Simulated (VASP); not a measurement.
# BiPd (P6_3/mmc) in VASP: further runs

BiPd is run at these levels: PBEsol; tasks: single point.

Everything below comes from runs of VASP 6.6.1. Logs are shortened: lines on timing, memory, paths and dates and some standing lists are left out, and cuts for length are marked.

## 1. The cell of the first run

It takes space group P6_3/mmc (No. 194, hexagonal). Conventional cell: a = 4.173 Å, b = 4.173 Å, c = 5.613 Å, α = 90.00°, β = 90.00°, γ = 120.00°. Bi (site symmetry -6m2) has 6 Pd at 2.79 Å and 6 Bi at 3.70 Å within 3.7 Å. Within 3.7 Å of Pd (site symmetry -3m) lie 6 Bi at 2.79 Å and 2 Pd at 2.81 Å.

## 2. Single point, PBEsol (21.16 Å³/atom)

INCAR reads:

```
ALGO = Normal
EDIFF = 1E-7
ENCUT = 520
GGA = PS
ISIF = 2
ISMEAR = -1
LASPH = T
LCHARG = T
LELF = T
LREAL = F
LVHAR = T
LWAVE = F
NBANDS = 33
NELM = 80
PREC = Accurate
SIGMA = 0.03
```

KPOINTS reads:

```
k-points
0
Gamma
  9 9 6
```

POSCAR reads:

```
BiPd
1.0
    4.1728319156      0.0000000000      0.0000000000
   -2.0864159578      3.6137784447      0.0000000000
    0.0000000000      0.0000000000      5.6130986812
Bi Pd
2 2
Direct
    0.3333333333      0.6666666667      0.2500000000
    0.6666666667      0.3333333333      0.7500000000
    0.0000000000      0.0000000000      0.0000000000
    0.0000000000      0.0000000000      0.5000000000
```

Potentials or basis: VASP PAW PBE potentials, release 64 (Bi_d, Pd).

On the command line:

```
$ cat potpaw_PBE.64/Bi_d/POTCAR potpaw_PBE.64/Pd/POTCAR > POTCAR
$ mpirun -np 1 vasp_std > vasp.out
```

OUTCAR:

```text
EDIFF = 1E-7
   ENCUT = 520
   GGA = PS
   ISIF = 2
   ISMEAR = -1
   LASPH = T
   LREAL = F
   NELM = 80
   PREC = Accurate

 ion  position               nearest neighbor table
   1  0.333  0.667  0.250-   3 2.79   4 2.79   3 2.79   4 2.79   3 2.79   4 2.79   2 3.70   2 3.70
                             2 3.70   2 3.70   2 3.70   2 3.70
   2  0.667  0.333  0.750-   3 2.79   4 2.79   3 2.79   4 2.79   3 2.79   4 2.79   1 3.70   1 3.70
                             1 3.70   1 3.70   1 3.70   1 3.70
   3  0.000  0.000  0.000-   1 2.79   2 2.79   2 2.79   1 2.79   2 2.79   1 2.79   4 2.81   4 2.81

   4  0.000  0.000  0.500-   1 2.79   2 2.79   2 2.79   1 2.79   2 2.79   1 2.79   3 2.81   3 2.81

  LATTYP: Found a hexagonal cell.
 ALAT       =     4.1728319156
 C/A-ratio  =     1.3451533143

  Lattice vectors:

 A1 = (   4.1728319156,   0.0000000000,   0.0000000000)
 A2 = (  -2.0864159578,   3.6137784447,   0.0000000000)
 A3 = (   0.0000000000,   0.0000000000,   5.6130986812)

Analysis of symmetry for initial positions (statically):
=====================================================================
 Subroutine PRICEL returns:
 Original cell was already a primitive cell.

 Routine SETGRP: Setting up the symmetry group for a
 hexagonal supercell.

 Subroutine GETGRP returns: Found 24 space group operations
 (whereof 12 operations were pure point group operations)
 out of a pool of 24 trial point group operations.

The static configuration has the point symmetry D_3d.
 The point group associated with its full space group is D_6h.

Analysis of symmetry for dynamics (positions and initial velocities):
=====================================================================
 Subroutine PRICEL returns:
 Original cell was already a primitive cell.

 Routine SETGRP: Setting up the symmetry group for a
 hexagonal supercell.

 Subroutine GETGRP returns: Found 24 space group operations
 (whereof 12 operations were pure point group operations)
 out of a pool of 24 trial point group operations.

The dynamic configuration has the point symmetry D_3d.
 The point group associated with its full space group is D_6h.

 Subroutine INISYM returns: Found 24 space group operations
 (whereof 12 operations are pure point group operations),
 and found     1 'primitive' translations

----------------------------------------------------------------------------------------

                                     Primitive cell

  volume of cell :      84.6438

  direct lattice vectors                    reciprocal lattice vectors
     4.172831916  0.000000000  0.000000000     0.239645406  0.138359340  0.000000000
    -2.086415958  3.613778445  0.000000000     0.000000000  0.276718680  0.000000000
     0.000000000  0.000000000  5.613098681     0.000000000  0.000000000  0.178154716

  length of vectors
     4.172831916  4.172831916  5.613098681     0.276718680  0.276718680  0.178154716

  position of ions in fractional coordinates (direct lattice)
     0.333333333  0.666666667  0.250000000
     0.666666667  0.333333333  0.750000000
     0.000000000  0.000000000  0.000000000
     0.000000000  0.000000000  0.500000000

  ion indices of the primitive-cell ions
   primitive index   ion index
                 1           1
                 2           2
                 3           3
                 4           4

----------------------------------------------------------------------------------------

 KPOINTS: k-points

Automatic generation of k-mesh.
 Grid dimensions read from file:
 generate k-points for:    9    9    6

 Generating k-lattice:

  Cartesian coordinates                     Fractional coordinates (reciprocal lattice)
     0.026627267  0.015373260  0.000000000     0.111111111  0.000000000  0.000000000
     0.000000000  0.030746520  0.000000000     0.000000000  0.111111111  0.000000000
     0.000000000  0.000000000  0.029692453     0.000000000  0.000000000  0.166666667

  Length of vectors
     0.030746520  0.030746520  0.029692453

  Shift w.r.t. Gamma in fractional coordinates (k-lattice)
     0.000000000  0.000000000  0.000000000

 Subroutine IBZKPT returns following result:
 ===========================================

 Found     48 irreducible k-points:

 Following reciprocal coordinates:
            Coordinates               Weight
  0.000000  0.000000  0.000000      1.000000
  0.111111  0.000000  0.000000      6.000000
  0.222222  0.000000  0.000000      6.000000
  0.333333  0.000000  0.000000      6.000000
  0.444444  0.000000  0.000000      6.000000
  0.111111  0.111111  0.000000      6.000000
[... 16 lines left out ...]
  0.333333  0.222222  0.166667     24.000000
  0.333333  0.333333  0.166667      4.000000
 [... further k-points ...]
   k-points           NKPTS =     48   k-points in BZ     NKDIM =     48   number of bands    NBANDS=     33
   number of dos      NEDOS =    301   number of ions     NIONS =      4
   total plane-waves  NPLWV =  43008
   dimension x,y,z NGX =    32 NGY =   32 NGZ =   42
   dimension x,y,z NGXF=    64 NGYF=   64 NGZF=   84
   ions per type =               2   2
   NGX,Y,Z   is equivalent  to a cutoff of  12.75, 12.75, 12.44 a.u.
   NGXF,Y,Z  is equivalent  to a cutoff of  25.50, 25.50, 24.88 a.u.
 SYSTEM =  unknown system
   PREC   = accura    normal or accurate (medium, high low for compatibility)
   ISTART =      0    job   : 0-new  1-cont  2-samecut
   ICHARG =      2    charge: 1-file 2-atom 10-const
   ISPIN  =      1    spin polarized calculation?
   LNONCOLLINEAR =      F non collinear calculations
   LSORBIT =      F    spin-orbit coupling
   LASPH  =      T    aspherical Exc in radial PAW
   ENCUT  =  520.0 eV  38.22 Ry    6.18 a.u.   7.76  7.76 10.44*2*pi/ulx,y,z
   NELM   =     80;   NELMIN=  2; NELMDL= -5     # of ELM steps
   EDIFF  = 0.1E-06   stopping-criterion for ELM
   LREAL  =      F    real-space projection
   EDIFFG = 0.1E-05   stopping-criterion for IOM
   NSW    =      0    number of steps for IOM
   IBRION =     -1    ionic relax: 0-MD 1-quasi-New 2-CG
   NFREE  =      0    steps in history (QN), initial steepest desc. (CG)
   ISIF   =      2    stress and relaxation
   ISYM   =      2    0-nonsym 1-usesym 2-fastsym
   POTIM  = 0.5000    time-step for ionic-motion
   TEBEG  =    0.0;   TEEND  =   0.0 temperature during run
   PSTRESS=    0.0 pullay stress
   NELECT =      50.0000    total number of electrons
   NUPDOWN=      -1.0000    fix difference up-down
   EMIN   =  10.00;   EMAX   =-10.00  energy-range for DOS
   EFERMI =   0.00;   METHOD = LEGACY
   ISMEAR =    -1;   SIGMA  =   0.03  broadening in eV -4-tet -1-fermi 0-gaus
   EFERMI_NEDOS =   21; number of points for ismear=-14 and -15
   IALGO  =     38    algorithm
   IMIX   =      4    mixing-type and parameters
     AMIX     =   0.40;   BMIX     =  1.00
     AMIX_MAG =   1.60;   BMIX_MAG =  1.00
  volume/ion in A,a.u.               =      21.16       142.80
  Fermi-wavevector in a.u.,A,eV,Ry     =   1.373620  2.595765 25.671890  1.886831
  Thomas-Fermi vector in A             =   2.499120
   LORBIT       =      0    0 simple, 1 ext, 2 COOP (PROOUT), +10 PAW based schemes
   GGA     = PS    functional components
   LHFCALC =     F    Hartree Fock is set to
   AEXX    =    0.0000 exact exchange contribution
   IVDW    =     0    specifies the selected vdW correction
   LEPSILON=     F    determine dielectric tensor
   LRPA    =     F    only Hartree local field effects (RPA)
 non-spin polarized calculation
  energy-cutoff  :      520.00
  volume of cell :       84.64
 maximum number of plane-waves:      2300
 NGX is ok and might be reduce to    32
   NGX = 15   NGY = 15   NGZ = 21

 number of electron      49.9999992 magnetization

 Free energy of the ion-electron system (eV)
  ---------------------------------------------------
  ext. energy  EPLUGINS =         0.00000000
  ---------------------------------------------------
  free energy    TOTEN  =       -21.75241674 eV

  energy without entropy =      -21.74368994  energy(sigma->0) =      -21.74805334

 E-fermi :   9.5038     XC(G=0): -11.7393

 val. band max:        9.5008651255   @ k =   0.2222   0.0000   0.1667
 cond. band min:       9.5159213909   @ k =   0.2222   0.1111   0.5000
 fundamental gap:      0.0150562654
 Fermi energy:         9.5037563782

 k-point     1 :       0.0000    0.0000    0.0000
  band No.  band energies     occupation
      1     -13.3732      2.00000
      2     -13.3732      2.00000
      3     -13.3240      2.00000
      4     -13.3240      2.00000
      5     -13.3219      2.00000
      6     -13.3134      2.00000
[... 25 lines left out ...]
     32      15.8432      0.00000
     33      17.6998      0.00000

 k-point     2 :       0.1111    0.0000    0.0000
  band No.  band energies     occupation
      1     -13.3729      2.00000
      2     -13.3696      2.00000
      3     -13.3312      2.00000
      4     -13.3205      2.00000
      5     -13.3195      2.00000
      6     -13.3111      2.00000
[... 25 lines left out ...]
     32      16.3568      0.00000
     33      16.9237      0.00000

 k-point     3 :       0.2222    0.0000    0.0000
  band No.  band energies     occupation
      1     -13.3721      2.00000
      2     -13.3626      2.00000
      3     -13.3392      2.00000
      4     -13.3230      2.00000
      5     -13.3117      2.00000
      6     -13.3037      2.00000
[... 25 lines left out ...]
     32      16.6400      0.00000
     33      16.6845      0.00000

 k-point     4 :       0.3333    0.0000    0.0000
  band No.  band energies     occupation
      1     -13.3712      2.00000
      2     -13.3613      2.00000
      3     -13.3491      2.00000
      4     -13.3186      2.00000
      5     -13.3015      2.00000
      6     -13.3013      2.00000
[... 25 lines left out ...]
     32      16.0453      0.00000
     33      18.0632      0.00000

 k-point     5 :       0.4444    0.0000    0.0000
  band No.  band energies     occupation
      1     -13.3707      2.00000
      2     -13.3655      2.00000
      3     -13.3556      2.00000
      4     -13.3134      2.00000
      5     -13.3003      2.00000
      6     -13.2948      2.00000
[... 604 lines left out ...]
 k-point    22 :       0.2222    0.2222    0.1667
  band No.  band energies     occupation
      1     -13.3782      2.00000
      2     -13.3479      2.00000
      3     -13.3396      2.00000
      4     -13.3306      2.00000
      5     -13.3080      2.00000
      6     -13.3049      2.00000
[... 25 lines left out ...]
     32      17.1949      0.00000
     33      17.2445      0.00000

 k-point    23 :       0.3333    0.2222    0.1667
  band No.  band energies     occupation
      1     -13.3836      2.00000
      2     -13.3448      2.00000
      3     -13.3397      2.00000
      4     -13.3253      2.00000
      5     -13.3125      2.00000
      6     -13.3041      2.00000
[... 25 lines left out ...]
     32      17.9211      0.00000
     33      18.9496      0.00000

 k-point    24 :       0.3333    0.3333    0.1667
  band No.  band energies     occupation
      1     -13.3871      2.00000
      2     -13.3390      2.00000
      3     -13.3390      2.00000
      4     -13.3169      2.00000
      5     -13.3151      2.00000
      6     -13.3151      2.00000
[... 25 lines left out ...]
     32      18.0907      0.00000
     33      18.9751      0.00000

 [... further k-points ...]
[... 5 lines left out ...]
  --------------------------------------------------------------------------------------
  -------------------------------------------------------------------------------------
  Total        2.8312901      2.8312901      2.2841894      0.0000000      0.0000000     -0.0000000
  in kB       53.5919870     53.5919870     43.2362082      0.0000000      0.0000000     -0.0000000
  external PRESSURE =      50.1400607 kB  Pullay stress =       0.0000000 kB

 VOLUME and BASIS-vectors are now :
 -----------------------------------------------------------------------------
  energy-cutoff  :      520.00
  volume of cell :       84.64
      direct lattice vectors                 reciprocal lattice vectors
     4.172831916  0.000000000  0.000000000     0.239645406  0.138359340  0.000000000
    -2.086415958  3.613778445  0.000000000     0.000000000  0.276718680  0.000000000
     0.000000000  0.000000000  5.613098681     0.000000000  0.000000000  0.178154716

 POSITION                                       TOTAL-FORCE (eV/Angst)
 -----------------------------------------------------------------------------------
     -0.00000      2.40919      1.40327        -0.000000      0.000000      0.000000
      2.08642      1.20459      4.20982         0.000000     -0.000000      0.000000
      0.00000      0.00000      0.00000        -0.000000      0.000000      0.000000
      0.00000      0.00000      2.80655        -0.000000      0.000000      0.000000
 -----------------------------------------------------------------------------------
    total drift:                               -0.000000      0.000000      0.000000

  FREE ENERGIE OF THE ION-ELECTRON SYSTEM (eV)
  ---------------------------------------------------
  free  energy   TOTEN  =       -21.7524167380 eV

  energy  without entropy=      -21.7436899417  energy(sigma->0) =      -21.74805334
```

It took 70 s on 1 thread of AMD EPYC 9R45 (Zen 5), shared host; peak memory 0.24 GiB.

Results:

- Free energy: -21.7524 eV
- Pressure: 5.0 GPa
- Band gap on the k mesh: zero (bands 25 and 26 overlap by 4.18 eV)

Levels at points of the mesh, in eV from the Fermi level:
```csv
k point,band 23,band 24,band 25,band 26,band 27,band 28
"(0.00, 0.00, 0.00)",0.04,0.90,0.90,2.91,3.19,3.32
"(0.00, 0.00, 0.50)",-0.82,-0.82,2.51,2.51,2.51,2.51
```

Caveat: the cell stands under pressure; the PAW data sets were made with another functional, which shifts forces and pressure a little; spin-orbit coupling is left out, which moves the levels of the heavy elements.

## 3. Single point, PBEsol (zz strain of -2 %)

INCAR reads:

```
SYSTEM = BiPd
ALGO = Normal
EDIFF = 1E-7
ENCUT = 520
GGA = PS
ISIF = 2
ISMEAR = -1
LASPH = .TRUE.
LCHARG = .FALSE.
LREAL = .FALSE.
LWAVE = .FALSE.
NBANDS = 33
NELM = 80
PREC = Accurate
SIGMA = 0.03
```

KPOINTS reads:

```
k-points
0
G
  9 9 6
  0 0 0
```

POSCAR reads:

```
BiPd
1.0
    4.2300011007      0.0000000000      0.0000000000
   -2.1150005504      3.6632884113      0.0000000000
    0.0000000000      0.0000000000      5.5762000000
Bi Pd
2 2
Direct
    0.3333333333      0.6666666667      0.2500000000
    0.6666666667      0.3333333333      0.7500000000
    0.0000000000      0.0000000000      0.0000000000
    0.0000000000      0.0000000000      0.5000000000
```

Potentials or basis: VASP PAW PBE potentials, release 64 (Bi_d, Pd).

On the command line:

```
$ cat potpaw_PBE.64/Bi_d/POTCAR potpaw_PBE.64/Pd/POTCAR > POTCAR
$ mpirun -np 1 vasp_std > vasp.out
```

Wall time 76 s (1 thread of AMD EPYC 9R45 (Zen 5), shared host); peak memory 0.24 GiB.

Results (log left out):

```yaml
Free_energy: -21.7981 eV
Pressure: 2.4 GPa
Band_gap_on_the_k_mesh: zero (bands 25 and 26 overlap by 4.03 eV)
```

Levels at points of the mesh, in eV from the Fermi level:
| k point | band 23 | band 24 | band 25 | band 26 | band 27 | band 28 |
| --- | --- | --- | --- | --- | --- | --- |
| (0.00, 0.00, 0.00) | 0.18 | 0.84 | 0.84 | 2.83 | 3.17 | 3.17 |
| (0.00, 0.00, 0.50) | -0.80 | -0.80 | 2.42 | 2.42 | 2.42 | 2.42 |

Caveat: the cell differs from its parent crystal (zz strain of -2 %); the PAW data sets were made with another functional, which shifts forces and pressure a little; spin-orbit coupling is left out, which moves the levels of the heavy elements.

(Continued in part 2 of 2.)

The gap in the log of VASP goes by the Fermi energy; the results here count the filled bands.